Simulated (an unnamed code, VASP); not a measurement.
## Cross-check of AlFe2B2 between VASP and the unnamed code

Aim: how closely do two programs agree when they are given the same cell, functional and k mesh?

Calculated with the unnamed code; plane waves, with VASP 6.6.1 beside it; single point at PBEsol, DFT+U, single point at PBEsol, spin-orbit coupling and single point at PBEsol, DFT+U, spin-orbit coupling.

## 1. Set-up

It takes space group Cmmm (No. 65, orthorhombic). The conventional cell has a = 2.923 Å, b = 11.046 Å, c = 2.875 Å, α = 90.00°, β = 90.00°, γ = 90.00°. Nearest to Fe lie 6 B at 2.05 to 2.20 Å and 4 Al at 2.62 Å. Al has 2 B at 2.43 Å and 8 Fe at 2.62 Å nearest. Nearest to B lie 2 B at 1.60 Å and 6 Fe at 2.05 to 2.20 Å and 1 Al at 2.43 Å. Farther neighbours are not listed.

Coordinates:

```xyz
5
Lattice="1.4615 -5.5230 0.0000 1.4615 5.5230 0.0000 0.0000 0.0000 2.8750" Properties=species:S:1:pos:R:3 pbc="T T T"
Fe    1.4615    1.6348    1.4375
Fe    1.4615   -1.6348    1.4375
Al    0.0000    0.0000    0.0000
B     1.4615    3.0929    0.0000
B     1.4615   -3.0929    0.0000
```

## 2. VASP: single point, PBEsol, DFT+U

A single point gives forces, pressure and levels at one fixed geometry, so differences don't come from the geometry; what else differs is listed under the comparison.

Lines of VASP's logs that name or quote its potential files are left out.

Contents of INCAR:

```
SYSTEM = AlFe2B2
PREC = Accurate
ENCUT = 400
EDIFF = 1E-06
NELM = 150
ISMEAR = 1
SIGMA = 0.1
LREAL = .FALSE.
ALGO = Normal
GGA = PS
NBANDS = 21
ISPIN = 2
MAGMOM = 3 3 0 0 0
LDAU = .TRUE.
LDAUTYPE = 2
LDAUL = 2 -1 -1
LDAUU = 2 0 0
LDAUJ = 0 0 0
LDAUPRINT = 1
LASPH = .TRUE.
LMAXMIX = 4
LORBIT = 11
LWAVE = .FALSE.
LCHARG = .FALSE.
KPAR = 4
```

Contents of POSCAR:

```
AlFe2B2
1.0
    1.4615000000     -5.5230000000      0.0000000000
    1.4615000000      5.5230000000      0.0000000000
    0.0000000000      0.0000000000      2.8750000000
Fe Al B
2 1 2
Direct
    0.3520000000      0.6480000000      0.5000000000
    0.6480000000      0.3520000000      0.5000000000
    0.0000000000      0.0000000000      0.0000000000
    0.2200000000      0.7800000000      0.0000000000
    0.7800000000      0.2200000000      0.0000000000
```

Contents of KPOINTS:

```
Automatic mesh
0
Gamma
10 10 10
0 0 0
```

Potentials, in the order of the species: Fe, Al and B (PBE family, release 64).

On the command line:

```console
$ mpirun -np 4 vasp_std
```

Numbers of over 12 decimals in the logs are rounded to 6 here.

The log of the run:

```text
[banner, memory and clock lines left out]
running    4 mpi-ranks, on    1 nodes
 distrk:  each k-point on    1 cores,    4 groups
 distr:  one band on    1 cores,    1 groups

 POSCAR found type information on POSCAR FeAlB
 POSCAR found :  3 types and       5 ions
|                                                                             |
|               ----> ADVICE to this user running VASP <----                  |
|                                                                             |
|     You enforced a specific xc type in the INCAR file but a different       |
|     [... a line on the potential file left out ...]
|     I HOPE YOU KNOW WHAT YOU ARE DOING!                                     |
|                                                                             |

 LDA part: xc-table for (Slater+PW92), standard interpolation
 POSCAR, INCAR and KPOINTS ok, starting setup
 FFT: planning ... GRIDC
 FFT: planning ... GRID_SOFT
 FFT: planning ... GRID
 WAVECAR not read
 entering main loop
       N       E                     dE             d eps       ncg     rms          rms(c)
DAV:   1     0.130418261291E+03    0.13042E+03   -0.86809E+03 15792   0.103E+03
DAV:   2    -0.309134311746E+02   -0.16133E+03   -0.15151E+03 15692   0.260E+02
DAV:   3    -0.408108329528E+02   -0.98974E+01   -0.94782E+01 19351   0.769E+01
DAV:   4    -0.411189865944E+02   -0.30815E+00   -0.30671E+00 19400   0.132E+01
DAV:   5    -0.411278142697E+02   -0.88277E-02   -0.88227E-02 19731   0.209E+00    0.287E+01
DAV:   6    -0.409881045001E+02    0.13971E+00   -0.70029E+01 21156   0.143E+02    0.280E+01
DAV:   7    -0.339192324265E+02    0.70689E+01   -0.35545E+01 18854   0.106E+02    0.789E+00
DAV:   8    -0.340460891687E+02   -0.12686E+00   -0.19601E+00 19334   0.105E+01    0.319E+00
DAV:   9    -0.339980196088E+02    0.48070E-01   -0.12239E-01 23439   0.543E+00    0.127E+00
DAV:  10    -0.339986250793E+02   -0.60547E-03   -0.20745E-02 23533   0.145E+00    0.397E-01
DAV:  11    -0.339995802080E+02   -0.95513E-03   -0.28726E-03 19184   0.464E-01    0.125E-01
DAV:  12    -0.339997182319E+02   -0.13802E-03   -0.27738E-04 21869   0.182E-01    0.830E-02
DAV:  13    -0.339997404880E+02   -0.22256E-04   -0.10232E-04 23749   0.120E-01    0.335E-02
DAV:  14    -0.339997443350E+02   -0.38470E-05   -0.14606E-05 20204   0.313E-02    0.133E-02
DAV:  15    -0.339997452976E+02   -0.96258E-06   -0.14733E-06 10676   0.160E-02
   1 F= -.33999745E+02 E0= -.33999763E+02  d E =0.517724E-04  mag=     3.0045
```

Parts of OUTCAR (step 2):

```text
ion  position               nearest neighbor table
   1  0.352  0.648  0.500-   4 2.05   4 2.05   5 2.20   5 2.20   5 2.20   5 2.20   3 2.62   3 2.62
                             3 2.62   3 2.62   2 2.69   2 2.69
   2  0.648  0.352  0.500-   5 2.05   5 2.05   4 2.20   4 2.20   4 2.20   4 2.20   3 2.62   3 2.62
                             3 2.62   3 2.62   1 2.69   1 2.69
   3  0.000  0.000  0.000-   4 2.43   5 2.43   1 2.62   1 2.62   2 2.62   2 2.62   2 2.62   2 2.62
                             1 2.62   1 2.62
   4  0.220  0.780  0.000-   5 1.60   5 1.60   1 2.05   1 2.05   2 2.20   2 2.20   2 2.20   2 2.20
                             3 2.43
   5  0.780  0.220  0.000-   4 1.60   4 1.60   2 2.05   2 2.05   1 2.20   1 2.20   1 2.20   1 2.20
                             3 2.43

  LATTYP: Found a base centered orthorhombic cell.
 ALAT       =     2.9230000000
 B/A-ratio  =     3.7789941841
 C/A-ratio  =     0.9835785152

 Subroutine GETGRP returns: Found  8 space group operations
 (whereof  8 operations were pure point group operations)

The static configuration has the point symmetry D_2h.

 Found    186 irreducible k-points:

   k-points           NKPTS =    186   k-points in BZ     NKDIM =    186   number of bands    NBANDS=     21

   dimension x,y,z NGX =    40 NGY =   40 NGZ =   20
   dimension x,y,z NGXF=    80 NGYF=   80 NGZF=   40

   ENCUT  =  400.0 eV  29.40 Ry    5.42 a.u.   9.32  9.32  4.69*2*pi/ulx,y,z

   NELECT =      25.0000    total number of electrons

 k-points in reciprocal lattice and weights: Automatic mesh
   0.00000000  0.00000000  0.00000000       0.001
   0.10000000 -0.00000000  0.00000000       0.004
   0.20000000 -0.00000000  0.00000000       0.004
   0.30000000 -0.00000000  0.00000000       0.004
   0.40000000 -0.00000000  0.00000000       0.004
   0.50000000  0.00000000  0.00000000       0.002
   0.10000000  0.10000000  0.00000000       0.002
   0.20000000  0.10000000  0.00000000       0.004
   0.30000000  0.10000000  0.00000000       0.004
[...]
-0.0000 -0.0000 -0.0000  0.6493  0.0000
  0.0000  0.0000 -0.0138  0.0000  0.4049

 occupancies and eigenvectors

  o =  0.3020  v =  0.0000  0.0000  0.0000  0.0000  0.0000  0.0000  0.0000  0.9912  0.0000  0.1327      0.0000  0.0000  0.0000  0.0000  0.0000  0.0000  0.0000  0.0000  0.0000  0.0000
  o =  0.4067  v =  0.0000  0.0000  0.0000  0.0000  0.0000  0.0000 -0.0000 -0.1327 -0.0000  0.9912      0.0000  0.0000  0.0000  0.0000  0.0000  0.0000  0.0000  0.0000  0.0000  0.0000
  o =  0.4389  v =  0.0000  0.0000  0.0000  0.0000  0.0000  1.0000  0.0000  0.0000  0.0000  0.0000      0.0000  0.0000  0.0000  0.0000  0.0000  0.0000  0.0000  0.0000  0.0000  0.0000
  o =  0.6493  v =  0.0000  0.0000  0.0000  0.0000  0.0000  0.0000 -0.0000 -0.0000  1.0000  0.0000      0.0000  0.0000  0.0000  0.0000  0.0000  0.0000  0.0000  0.0000  0.0000  0.0000
  o =  0.7022  v =  0.0000  0.0000  0.0000  0.0000  0.0000  0.0000  1.0000 -0.0000  0.0000  0.0000      0.0000  0.0000  0.0000  0.0000  0.0000  0.0000  0.0000  0.0000  0.0000  0.0000
  o =  0.7320  v =  0.0000 -0.0000 -0.0000  1.0000  0.0000  0.0000  0.0000  0.0000  0.0000  0.0000      0.0000  0.0000  0.0000  0.0000  0.0000  0.0000  0.0000  0.0000  0.0000  0.0000
  o =  0.7444  v =  0.0000 -1.0000 -0.0000 -0.0000  0.0000  0.0000  0.0000  0.0000  0.0000  0.0000      0.0000  0.0000  0.0000  0.0000  0.0000  0.0000  0.0000  0.0000  0.0000  0.0000
  o =  0.8599  v =  0.0000 -0.0000 -0.0345  0.0000 -0.9994  0.0000  0.0000  0.0000  0.0000  0.0000      0.0000  0.0000  0.0000  0.0000  0.0000  0.0000  0.0000  0.0000  0.0000  0.0000
  o =  0.8665  v =  1.0000  0.0000  0.0000  0.0000  0.0000  0.0000  0.0000  0.0000  0.0000  0.0000      0.0000  0.0000  0.0000  0.0000  0.0000  0.0000  0.0000  0.0000  0.0000  0.0000
  o =  0.9088  v =  0.0000 -0.0000  0.9994  0.0000 -0.0345  0.0000  0.0000  0.0000  0.0000  0.0000      0.0000  0.0000  0.0000  0.0000  0.0000  0.0000  0.0000  0.0000  0.0000  0.0000

 average (electrostatic) potential at core
       1 -40.8303       2 -40.8303       3 -71.7855       4 -24.6731       5 -24.6731

 E-fermi :   8.1545

 spin component 1
 k-point     1 :       0.0000    0.0000    0.0000
  band No.  band energies     occupation
    ...
     10       6.3878      1.00000
     11       6.4780      1.00000
     12       6.5615      1.00000
     13       6.6452      1.00000
     14       7.1596      1.00000
     15       9.6514     -0.00000
     16      12.8019      0.00000
     17      12.8755      0.00000
     18      14.6043      0.00000
     19      15.7772      0.00000
    ...

 k-point     2 :       0.1000   -0.0000    0.0000
  band No.  band energies     occupation
    ...
     10       6.1617      1.00000
     11       6.4956      1.00000
     12       6.5373      1.00000
     13       6.5575      1.00000
     14       7.1350      1.00000
     15       9.9104     -0.00000
     16      11.8052      0.00000
     17      12.9902      0.00000
     18      14.0010      0.00000
     19      15.8887      0.00000
    ...

 k-point     3 :       0.2000   -0.0000    0.0000
  band No.  band energies     occupation
    ...
     10       6.1273      1.00000
     11       6.3416      1.00000
     12       6.3753      1.00000
     13       6.5690      1.00000
     14       7.1338      1.00000
     15      10.0385     -0.00000
     16      10.5678      0.00000
     17      12.5959      0.00000
     18      13.7000      0.00000
     19      16.0315      0.00000
    ...

 k-point     4 :       0.3000   -0.0000    0.0000
  band No.  band energies     occupation
    ...
     10       6.1904      1.00000
     11       6.2115      1.00000
     12       6.4370      1.00000
     13       6.5214      1.00000
     14       7.1860      1.00000
     15       8.5216     -0.00000
     16      11.4492      0.00000
     17      11.8499      0.00000
     18      12.9231      0.00000
     19      15.6762      0.00000
    ...

 k-point     5 :       0.4000   -0.0000    0.0000
  band No.  band energies     occupation
    ...
     11       6.2893      1.00000
     12       6.4301      1.00000
     13       6.6725      1.00000
     14       7.2990      1.00000
     15       7.6076      1.00000
     16      10.8527      0.00000
     17      12.2505      0.00000
     18      12.4604      0.00000
     19      14.7110      0.00000
     20      16.8462      0.00000
    ...

 k-point     6 :       0.5000    0.0000    0.0000
  band No.  band energies     occupation
    ...
     11       6.3466      1.00000
     12       6.3480      1.00000
     13       6.8629      1.00000
     14       7.2528      1.00000
     15       7.3931      1.00000
     16      10.3322      0.00000
     17      12.0367      0.00000
     18      13.4914      0.00000
     19      13.6429      0.00000
     20      16.8355      0.00000
    ...

  Total        1.1571564     -0.7543705     -1.1520787      0.0000000      0.0000000      0.0000000
  in kB       39.9448639    -26.0407534    -39.7695811      0.0000000      0.0000000      0.0000000
  external PRESSURE =      -8.6218235 kB  Pullay stress =       0.0000000 kB

  energy-cutoff  :      400.00
  volume of cell :       46.41
      direct lattice vectors                 reciprocal lattice vectors
     1.461500000 -5.523000000  0.000000000     0.342114266 -0.090530509  0.000000000
     1.461500000  5.523000000  0.000000000     0.342114266  0.090530509  0.000000000
     0.000000000  0.000000000  2.875000000     0.000000000  0.000000000  0.347826087

 POSITION                                       TOTAL-FORCE (eV/Angst)
 -----------------------------------------------------------------------------------
      1.46150      1.63481      1.43750         0.000000     -0.242632     -0.000000
      1.46150     -1.63481      1.43750         0.000000      0.242632     -0.000000
      0.00000      0.00000      0.00000        -0.000000      0.000000     -0.000000
      1.46150      3.09288      0.00000         0.000000      2.916063      0.000000
      1.46150     -3.09288      0.00000         0.000000     -2.916063     -0.000000
 -----------------------------------------------------------------------------------
    total drift:                               -0.000000     -0.000000     -0.000000

  FREE ENERGIE OF THE ION-ELECTRON SYSTEM (eV)
  ---------------------------------------------------
  free  energy   TOTEN  =       -33.9997452976 eV

  energy  without entropy=      -33.9997970700  energy(sigma->0) =      -33.99976256

 total charge
# of ion       s       p       d       tot
------------------------------------------
    1        0.418   0.636   6.572   7.626
    2        0.418   0.636   6.572   7.626
    3        0.365   0.401   0.000   0.766
    4        0.707   1.369   0.000   2.076
    5        0.707   1.369   0.000   2.076
--------------------------------------------------
tot          2.614   4.410  13.145  20.169

 magnetization (x)
# of ion       s       p       d       tot
------------------------------------------
    1        0.010  -0.002   1.613   1.621
    2        0.010  -0.002   1.613   1.621
    3       -0.012  -0.012   0.000  -0.024
    4       -0.008  -0.013   0.000  -0.021
    5       -0.008  -0.013   0.000  -0.021
--------------------------------------------------
tot         -0.008  -0.042   3.226   3.176

[... 6 further parts left out ...]
```

The magnetic state follows from one typed start and may not be the lowest. A U on the itinerant d states of such a compound is hard to justify; it moves the bands at the Fermi level and favours large moments. The PAW data sets were made with PBE, which is usual practice but a small mismatch for other functionals.

(Part 1 of 3 ends here.)

[Lines on the potential files, build, host, timing and source positions are cut from VASP's logs without a mark.]

[Logs are printed without paths, hosts, clocks, repeated set-up lines and the standing remarks that a program may print on its own settings, such as how far it seeks lower states.]

[Hosts, paths, dates, database ids (printed as entryN), source tags and the programs' standing remarks are cut or masked in the printed files.]
